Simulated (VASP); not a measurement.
# Sc3TlB (Pm-3m) in VASP: notebook

The runs below take Sc3TlB through single point, with r2SCAN.

Everything below comes from runs of VASP 6.6.1. Logs are shortened: lines on timing, memory, paths and dates and some standing lists are left out, and cuts for length are marked.

**1. The cell of the first run**

Symmetry: Pm-3m, No. 221, cubic system. Conventional cell: a = 4.677 Å, b = 4.677 Å, c = 4.677 Å, α = 90.00°, β = 90.00°, γ = 90.00°. Within 3.1 Å of Sc (site symmetry 4/mmm) lie 2 B at 2.34 Å. Within 4.3 Å of Tl (site symmetry m-3m) lie 12 Sc at 3.31 Å and 8 B at 4.05 Å. B (site symmetry m-3m) has 6 Sc at 2.34 Å within 3.1 Å.

**2. Single point, r2SCAN**

Contents of POSCAR:

```
Sc3TlB
1.0
    4.6769713119      0.0000000000      0.0000000000
    0.0000000000      4.6769713119      0.0000000000
    0.0000000000      0.0000000000      4.6769713119
Sc Tl B
3 1 1
Direct
    0.0000000000      0.5000000000      0.5000000000
    0.5000000000      0.0000000000      0.5000000000
    0.5000000000      0.5000000000      0.0000000000
    0.0000000000      0.0000000000      0.0000000000
    0.5000000000      0.5000000000      0.5000000000
```

Contents of INCAR.step1:

```
SYSTEM = Sc3TlB
PREC = Accurate
ENCUT = 520
ISMEAR = -1
SIGMA = 0.1
LREAL = .FALSE.
LASPH = .TRUE.
NELM = 100
NBANDS = 32
GGA = PE
ALGO = Normal
EDIFF = 1E-4
LWAVE = .TRUE.
LCHARG = .FALSE.
```

Contents of INCAR.step2:

```
SYSTEM = Sc3TlB
PREC = Accurate
ENCUT = 520
EDIFF = 1E-6
ISMEAR = -1
SIGMA = 0.1
LREAL = .FALSE.
LASPH = .TRUE.
NELM = 100
ALGO = Normal
ISIF = 2
LWAVE = .FALSE.
LCHARG = .FALSE.
METAGGA = R2SCAN
LMIXTAU = .TRUE.
NBANDS = 32
ISTART = 1
```

Contents of KPOINTS:

```
regular mesh
0
G
  7 7 7
  0 0 0
```

Potentials or basis: VASP PAW PBE potentials, release 64 (Sc_sv, Tl_d, B).

On the command line:

```sh
> cat potpaw_PBE.64/Sc_sv/POTCAR potpaw_PBE.64/Tl_d/POTCAR potpaw_PBE.64/B/POTCAR > POTCAR
> cp INCAR.step1 INCAR
> mpirun -np 1 vasp_std > vasp.out
> cp INCAR.step2 INCAR
> mpirun -np 1 vasp_std > vasp.out
```

OUTCAR:

```text
SYSTEM = Sc3TlB
   PREC = Accurate
   ENCUT = 520
   EDIFF = 1E-6
   ISMEAR = -1
   LREAL = .FALSE.
   LASPH = .TRUE.
   NELM = 100
   ISIF = 2
   METAGGA = R2SCAN
   ISTART = 1

 ion  position               nearest neighbor table
   1  0.000  0.500  0.500-   5 2.34   5 2.34   4 3.31   2 3.31   3 3.31   4 3.31   2 3.31   4 3.31
                             4 3.31   2 3.31   3 3.31   3 3.31   3 3.31   2 3.31
   2  0.500  0.000  0.500-   5 2.34   5 2.34   4 3.31   1 3.31   3 3.31   4 3.31   1 3.31   3 3.31
                             3 3.31   3 3.31   1 3.31   4 3.31   4 3.31   1 3.31
   3  0.500  0.500  0.000-   5 2.34   5 2.34   4 3.31   1 3.31   1 3.31   2 3.31   2 3.31   2 3.31
                             4 3.31   2 3.31   1 3.31   4 3.31   1 3.31   4 3.31
   4  0.000  0.000  0.000-   1 3.31   2 3.31   3 3.31   1 3.31   2 3.31   1 3.31   3 3.31   1 3.31
                             2 3.31   3 3.31   2 3.31   3 3.31
   5  0.500  0.500  0.500-   1 2.34   2 2.34   3 2.34   3 2.34   2 2.34   1 2.34

  LATTYP: Found a simple cubic cell.
 ALAT       =     4.6769713119

  Lattice vectors:

 A1 = (   4.6769713119,   0.0000000000,   0.0000000000)
 A2 = (   0.0000000000,   4.6769713119,   0.0000000000)
 A3 = (   0.0000000000,   0.0000000000,   4.6769713119)

Analysis of symmetry for initial positions (statically):
=====================================================================
 Subroutine PRICEL returns:
 Original cell was already a primitive cell.

 Routine SETGRP: Setting up the symmetry group for a
 simple cubic supercell.

 Subroutine GETGRP returns: Found 48 space group operations
 (whereof 48 operations were pure point group operations)
 out of a pool of 48 trial point group operations.

The static configuration has the point symmetry O_h .

Analysis of symmetry for dynamics (positions and initial velocities):
=====================================================================
 Subroutine PRICEL returns:
 Original cell was already a primitive cell.

 Routine SETGRP: Setting up the symmetry group for a
 simple cubic supercell.

 Subroutine GETGRP returns: Found 48 space group operations
 (whereof 48 operations were pure point group operations)
 out of a pool of 48 trial point group operations.

The dynamic configuration has the point symmetry O_h .

 Subroutine INISYM returns: Found 48 space group operations
[... 96 lines left out ...]
   ENCUT  =  520.0 eV  38.22 Ry    6.18 a.u.   8.70  8.70  8.70*2*pi/ulx,y,z
   NELM   =    100;   NELMIN=  2; NELMDL=  0     # of ELM steps
   EDIFF  = 0.1E-05   stopping-criterion for ELM
   LREAL  =      F    real-space projection
   EDIFFG = 0.1E-04   stopping-criterion for IOM
   NSW    =      0    number of steps for IOM
   IBRION =     -1    ionic relax: 0-MD 1-quasi-New 2-CG
   NFREE  =      0    steps in history (QN), initial steepest desc. (CG)
   ISIF   =      2    stress and relaxation
   ISYM   =      2    0-nonsym 1-usesym 2-fastsym
   POTIM  = 0.5000    time-step for ionic-motion
   TEBEG  =    0.0;   TEEND  =   0.0 temperature during run
   PSTRESS=    0.0 pullay stress
   NELECT =      49.0000    total number of electrons
   NUPDOWN=      -1.0000    fix difference up-down
   EMIN   =  10.00;   EMAX   =-10.00  energy-range for DOS
   EFERMI =   0.00;   METHOD = LEGACY
   ISMEAR =    -1;   SIGMA  =   0.10  broadening in eV -4-tet -1-fermi 0-gaus
   EFERMI_NEDOS =   21; number of points for ismear=-14 and -15
   IALGO  =     38    algorithm
   IMIX   =      4    mixing-type and parameters
     AMIX     =   0.40;   BMIX     =  1.00
     AMIX_MAG =   1.60;   BMIX_MAG =  1.00
  volume/ion in A,a.u.               =      20.46       138.08
  Fermi-wavevector in a.u.,A,eV,Ry     =   1.280881  2.420514 22.322485  1.640656
  Thomas-Fermi vector in A             =   2.413283
   LORBIT       =      0    0 simple, 1 ext, 2 COOP (PROOUT), +10 PAW based schemes
   METAGGA = R2SCAN    functional components
   LHFCALC =     F    Hartree Fock is set to
   AEXX    =    0.0000 exact exchange contribution
   IVDW    =     0    specifies the selected vdW correction
   LEPSILON=     F    determine dielectric tensor
   LRPA    =     F    only Hartree local field effects (RPA)
 non-spin polarized calculation
  energy-cutoff  :      520.00
  volume of cell :      102.30
 maximum number of plane-waves:      2777
 NGX is ok and might be reduce to    36
   NGX = 17   NGY = 17   NGZ = 17

 number of electron      48.9999974 magnetization

 Free energy of the ion-electron system (eV)
  ---------------------------------------------------
  ext. energy  EPLUGINS =         0.00000000
  ---------------------------------------------------
  free energy    TOTEN  =       -96.91169389 eV

  energy without entropy =      -96.79116918  energy(sigma->0) =      -96.85143153

 E-fermi :   4.5898     XC(G=0): -11.1289

 val. band max:        4.5748736450   @ k =   0.2857   0.2857   0.0000
 cond. band min:       4.6152269218   @ k =   0.1429   0.1429   0.0000
 fundamental gap:      0.0403532768
 Fermi energy:         4.5898416552

 k-point     1 :       0.0000    0.0000    0.0000
  band No.  band energies     occupation
      1     -46.6064      2.00000
      2     -46.5519      2.00000
      3     -46.5519      2.00000
      4     -24.3936      2.00000
      5     -24.3936      2.00000
      6     -24.3936      2.00000
[... 689 lines left out ...]
     31       6.7937      0.00000
     32       7.9148      0.00000

------------------------ aborting loop because EDIFF is reached ----------------------------------------

  FORCE on cell =-STRESS in cart. coord.  units (eV):
  Direction    XX          YY          ZZ          XY          YZ          ZX
  --------------------------------------------------------------------------------------
  -------------------------------------------------------------------------------------
  Total        0.1388593      0.1388593      0.1388593     -0.0000000      0.0000000     -0.0000000
  in kB        2.1746608      2.1746608      2.1746608     -0.0000000      0.0000000     -0.0000000
  external PRESSURE =       2.1746608 kB  Pullay stress =       0.0000000 kB

 VOLUME and BASIS-vectors are now :
 -----------------------------------------------------------------------------
  energy-cutoff  :      520.00
  volume of cell :      102.30
      direct lattice vectors                 reciprocal lattice vectors
     4.676971312  0.000000000  0.000000000     0.213813584  0.000000000  0.000000000
     0.000000000  4.676971312  0.000000000     0.000000000  0.213813584  0.000000000
     0.000000000  0.000000000  4.676971312     0.000000000  0.000000000  0.213813584

 POSITION                                       TOTAL-FORCE (eV/Angst)
 -----------------------------------------------------------------------------------
      0.00000      2.33849      2.33849         0.000000      0.000000      0.000000
      2.33849      0.00000      2.33849         0.000000      0.000000      0.000000
      2.33849      2.33849      0.00000         0.000000      0.000000      0.000000
      0.00000      0.00000      0.00000         0.000000      0.000000      0.000000
      2.33849      2.33849      2.33849         0.000000      0.000000      0.000000
 -----------------------------------------------------------------------------------
    total drift:                                0.000000      0.000000      0.000000

  FREE ENERGIE OF THE ION-ELECTRON SYSTEM (eV)
  ---------------------------------------------------
  free  energy   TOTEN  =       -96.9116938872 eV

  energy  without entropy=      -96.7911691819  energy(sigma->0) =      -96.85143153
```

OSZICAR.step1:

```text
N       E                     dE             d eps       ncg     rms          rms(c)
DAV:   1     0.843925782617E+03    0.84393E+03   -0.21947E+04  1288   0.158E+03
DAV:   2     0.370403792208E+02   -0.80689E+03   -0.79120E+03  1728   0.645E+02
DAV:   3    -0.354620876133E+02   -0.72502E+02   -0.69771E+02  2144   0.239E+02
DAV:   4    -0.382085990191E+02   -0.27465E+01   -0.26896E+01  2088   0.438E+01
DAV:   5    -0.382575878408E+02   -0.48989E-01   -0.48916E-01  2064   0.775E+00    0.162E+01
DAV:   6    -0.296980552247E+02    0.85595E+01   -0.47592E+01  1816   0.353E+01    0.397E+00
DAV:   7    -0.295855426408E+02    0.11251E+00   -0.12219E+00  2016   0.775E+00    0.237E+00
DAV:   8    -0.295216472699E+02    0.63895E-01   -0.18338E-01  1872   0.283E+00    0.696E-01
DAV:   9    -0.295177341791E+02    0.39131E-02   -0.32891E-02  2136   0.109E+00    0.248E-01
DAV:  10    -0.295175220825E+02    0.21210E-03   -0.10772E-02  2056   0.609E-01    0.962E-02
DAV:  11    -0.295172387403E+02    0.28334E-03   -0.19155E-03  1712   0.243E-01    0.269E-02
DAV:  12    -0.295172421365E+02   -0.33962E-05   -0.11481E-04  1256   0.102E-01
   1 F= -.29517242E+02 E0= -.29445417E+02  d E =-.143651E+00
```

Run time: 93 s. Hardware: 1 thread of Intel Xeon 6975P-C (Granite Rapids), shared host; peak memory 0.25 GiB.

What came out:

```yaml
Free_energy: -96.9117 eV
Pressure: 0.2 GPa
Band_gap_on_the_k_mesh: zero (an odd number of electrons rules out a gap without spin polarisation)
```

Caveat: the PAW data sets were made with another functional, which shifts forces and pressure a little; spin-orbit coupling is left out, which moves the levels of the heavy elements.

**3. Single point, r2SCAN**

POSCAR, as its differences from that of step 2:

```diff
@@ -2,5 +2,5 @@
 1.0
-    4.6769713119      0.0000000000      0.0000000000
-    0.0000000000      4.6769713119      0.0000000000
-    0.0000000000      0.0000000000      4.6769713119
+    4.6769713100      0.0000000000      0.0000000000
+    0.0000000000      4.6769713100      0.0000000000
+    0.0000000000      0.0000000000      4.6769713100
 Sc Tl B
```

Contents of INCAR.step1:

```
SYSTEM = Sc3TlB
PREC = Accurate
ENCUT = 520
ISMEAR = -1
SIGMA = 0.1
LREAL = .False.
LASPH = .True.
NELM = 80
NBANDS = 32
GGA = PE
ALGO = Normal
EDIFF = 1E-4
LWAVE = .True.
LCHARG = .False.
```

Contents of INCAR.step2:

```
SYSTEM = Sc3TlB
PREC = Accurate
ENCUT = 520
EDIFF = 1E-6
ISMEAR = -1
SIGMA = 0.1
LREAL = .False.
LASPH = .True.
NELM = 80
ALGO = Normal
ISIF = 2
LWAVE = .False.
LCHARG = .False.
METAGGA = R2SCAN
LMIXTAU = .True.
NBANDS = 32
ISTART = 1
```

Contents of KPOINTS:

```
Automatic mesh
0
Gamma
  7 7 7
  0 0 0
```

Potentials or basis: VASP PAW PBE potentials, release 64 (Sc_sv, Tl_d, B).

On the command line:

```sh
> cat potpaw_PBE.64/Sc_sv/POTCAR potpaw_PBE.64/Tl_d/POTCAR potpaw_PBE.64/B/POTCAR > POTCAR
> cp INCAR.step1 INCAR
> mpirun -np 1 vasp_std > vasp.out
> cp INCAR.step2 INCAR
> mpirun -np 1 vasp_std > vasp.out
```

OUTCAR:

```text
SYSTEM = Sc3TlB
   PREC = Accurate
   ENCUT = 520
   EDIFF = 1E-6
   ISMEAR = -1
   LREAL = .False.
   LASPH = .True.
   NELM = 80
   ISIF = 2
   METAGGA = R2SCAN
   ISTART = 1

 ion  position               nearest neighbor table
   1  0.000  0.500  0.500-   5 2.34   5 2.34   4 3.31   2 3.31   3 3.31   4 3.31   2 3.31   4 3.31
                             4 3.31   2 3.31   3 3.31   3 3.31   3 3.31   2 3.31
   2  0.500  0.000  0.500-   5 2.34   5 2.34   4 3.31   1 3.31   3 3.31   4 3.31   1 3.31   3 3.31
                             3 3.31   3 3.31   1 3.31   4 3.31   4 3.31   1 3.31
   3  0.500  0.500  0.000-   5 2.34   5 2.34   4 3.31   1 3.31   1 3.31   2 3.31   2 3.31   2 3.31
                             4 3.31   2 3.31   1 3.31   4 3.31   1 3.31   4 3.31
   4  0.000  0.000  0.000-   1 3.31   2 3.31   3 3.31   1 3.31   2 3.31   1 3.31   3 3.31   1 3.31
                             2 3.31   3 3.31   2 3.31   3 3.31
   5  0.500  0.500  0.500-   1 2.34   2 2.34   3 2.34   3 2.34   2 2.34   1 2.34

  LATTYP: Found a simple cubic cell.
 ALAT       =     4.6769713100

  Lattice vectors:

 A1 = (   4.6769713100,   0.0000000000,   0.0000000000)
 A2 = (   0.0000000000,   4.6769713100,   0.0000000000)
 A3 = (   0.0000000000,   0.0000000000,   4.6769713100)
[... 179 lines left out ...]
 cond. band min:       4.6152270574   @ k =   0.1429   0.1429   0.0000
 fundamental gap:      0.0403533215
 Fermi energy:         4.5898417084

 k-point     1 :       0.0000    0.0000    0.0000
  band No.  band energies     occupation
      1     -46.6064      2.00000
      2     -46.5519      2.00000
      3     -46.5519      2.00000
      4     -24.3936      2.00000
      5     -24.3936      2.00000
      6     -24.3936      2.00000
[... 689 lines left out ...]
     31       6.7937      0.00000
     32       7.9148      0.00000

------------------------ aborting loop because EDIFF is reached ----------------------------------------

  FORCE on cell =-STRESS in cart. coord.  units (eV):
  Direction    XX          YY          ZZ          XY          YZ          ZX
  --------------------------------------------------------------------------------------
  -------------------------------------------------------------------------------------
  Total        0.1388677      0.1388677      0.1388677      0.0000000      0.0000000      0.0000000
  in kB        2.1747923      2.1747923      2.1747923      0.0000000      0.0000000      0.0000000
  external PRESSURE =       2.1747923 kB  Pullay stress =       0.0000000 kB

 VOLUME and BASIS-vectors are now :
 -----------------------------------------------------------------------------
  energy-cutoff  :      520.00
  volume of cell :      102.30
      direct lattice vectors                 reciprocal lattice vectors
     4.676971310  0.000000000  0.000000000     0.213813584  0.000000000  0.000000000
     0.000000000  4.676971310  0.000000000     0.000000000  0.213813584  0.000000000
     0.000000000  0.000000000  4.676971310     0.000000000  0.000000000  0.213813584

 POSITION                                       TOTAL-FORCE (eV/Angst)
 -----------------------------------------------------------------------------------
      0.00000      2.33849      2.33849         0.000000      0.000000      0.000000
      2.33849      0.00000      2.33849         0.000000      0.000000      0.000000
      2.33849      2.33849      0.00000         0.000000      0.000000      0.000000
      0.00000      0.00000      0.00000         0.000000      0.000000      0.000000
      2.33849      2.33849      2.33849         0.000000      0.000000      0.000000
 -----------------------------------------------------------------------------------
    total drift:                                0.000000      0.000000      0.000000

  FREE ENERGIE OF THE ION-ELECTRON SYSTEM (eV)
  ---------------------------------------------------
  free  energy   TOTEN  =       -96.9116938860 eV

  energy  without entropy=      -96.7911691995  energy(sigma->0) =      -96.85143154
```

OUTCAR.step1:

```text
SYSTEM = Sc3TlB
   PREC = Accurate
   ENCUT = 520
   ISMEAR = -1
   LREAL = .False.
   LASPH = .True.
[... 929 lines left out ...]
      2.33849      2.33849      0.00000         0.000000      0.000000      0.000000
      0.00000      0.00000      0.00000         0.000000      0.000000      0.000000
      2.33849      2.33849      2.33849         0.000000      0.000000      0.000000
 -----------------------------------------------------------------------------------
    total drift:                                0.000000      0.000000      0.000000

  FREE ENERGIE OF THE ION-ELECTRON SYSTEM (eV)
  ---------------------------------------------------
  free  energy   TOTEN  =       -29.5172421352 eV

  energy  without entropy=      -29.3735908643  energy(sigma->0) =      -29.44541650
```

It took 96 s on 1 thread of Intel Xeon 6975P-C (Granite Rapids), shared host; peak memory 0.25 GiB.

Results:

- Free energy: -96.9117 eV
- Pressure: 0.2 GPa
- Band gap on the k mesh: zero (an odd number of electrons rules out a gap without spin polarisation)

Levels at points of the mesh, in eV from the Fermi level:
```
           k point  band 21  band 22  band 23  band 24  band 25  band 26  band 27  band 28  band 29  band 30
(0.00, 0.00, 0.00)    -0.32    -0.32     0.30     0.30     0.51     0.51     0.51     3.00     3.00     3.00
```

Caveat: the PAW data sets were made with another functional, which shifts forces and pressure a little; spin-orbit coupling is left out, which moves the levels of the heavy elements.

The gap in the log of VASP goes by the Fermi energy; the results here count the filled bands.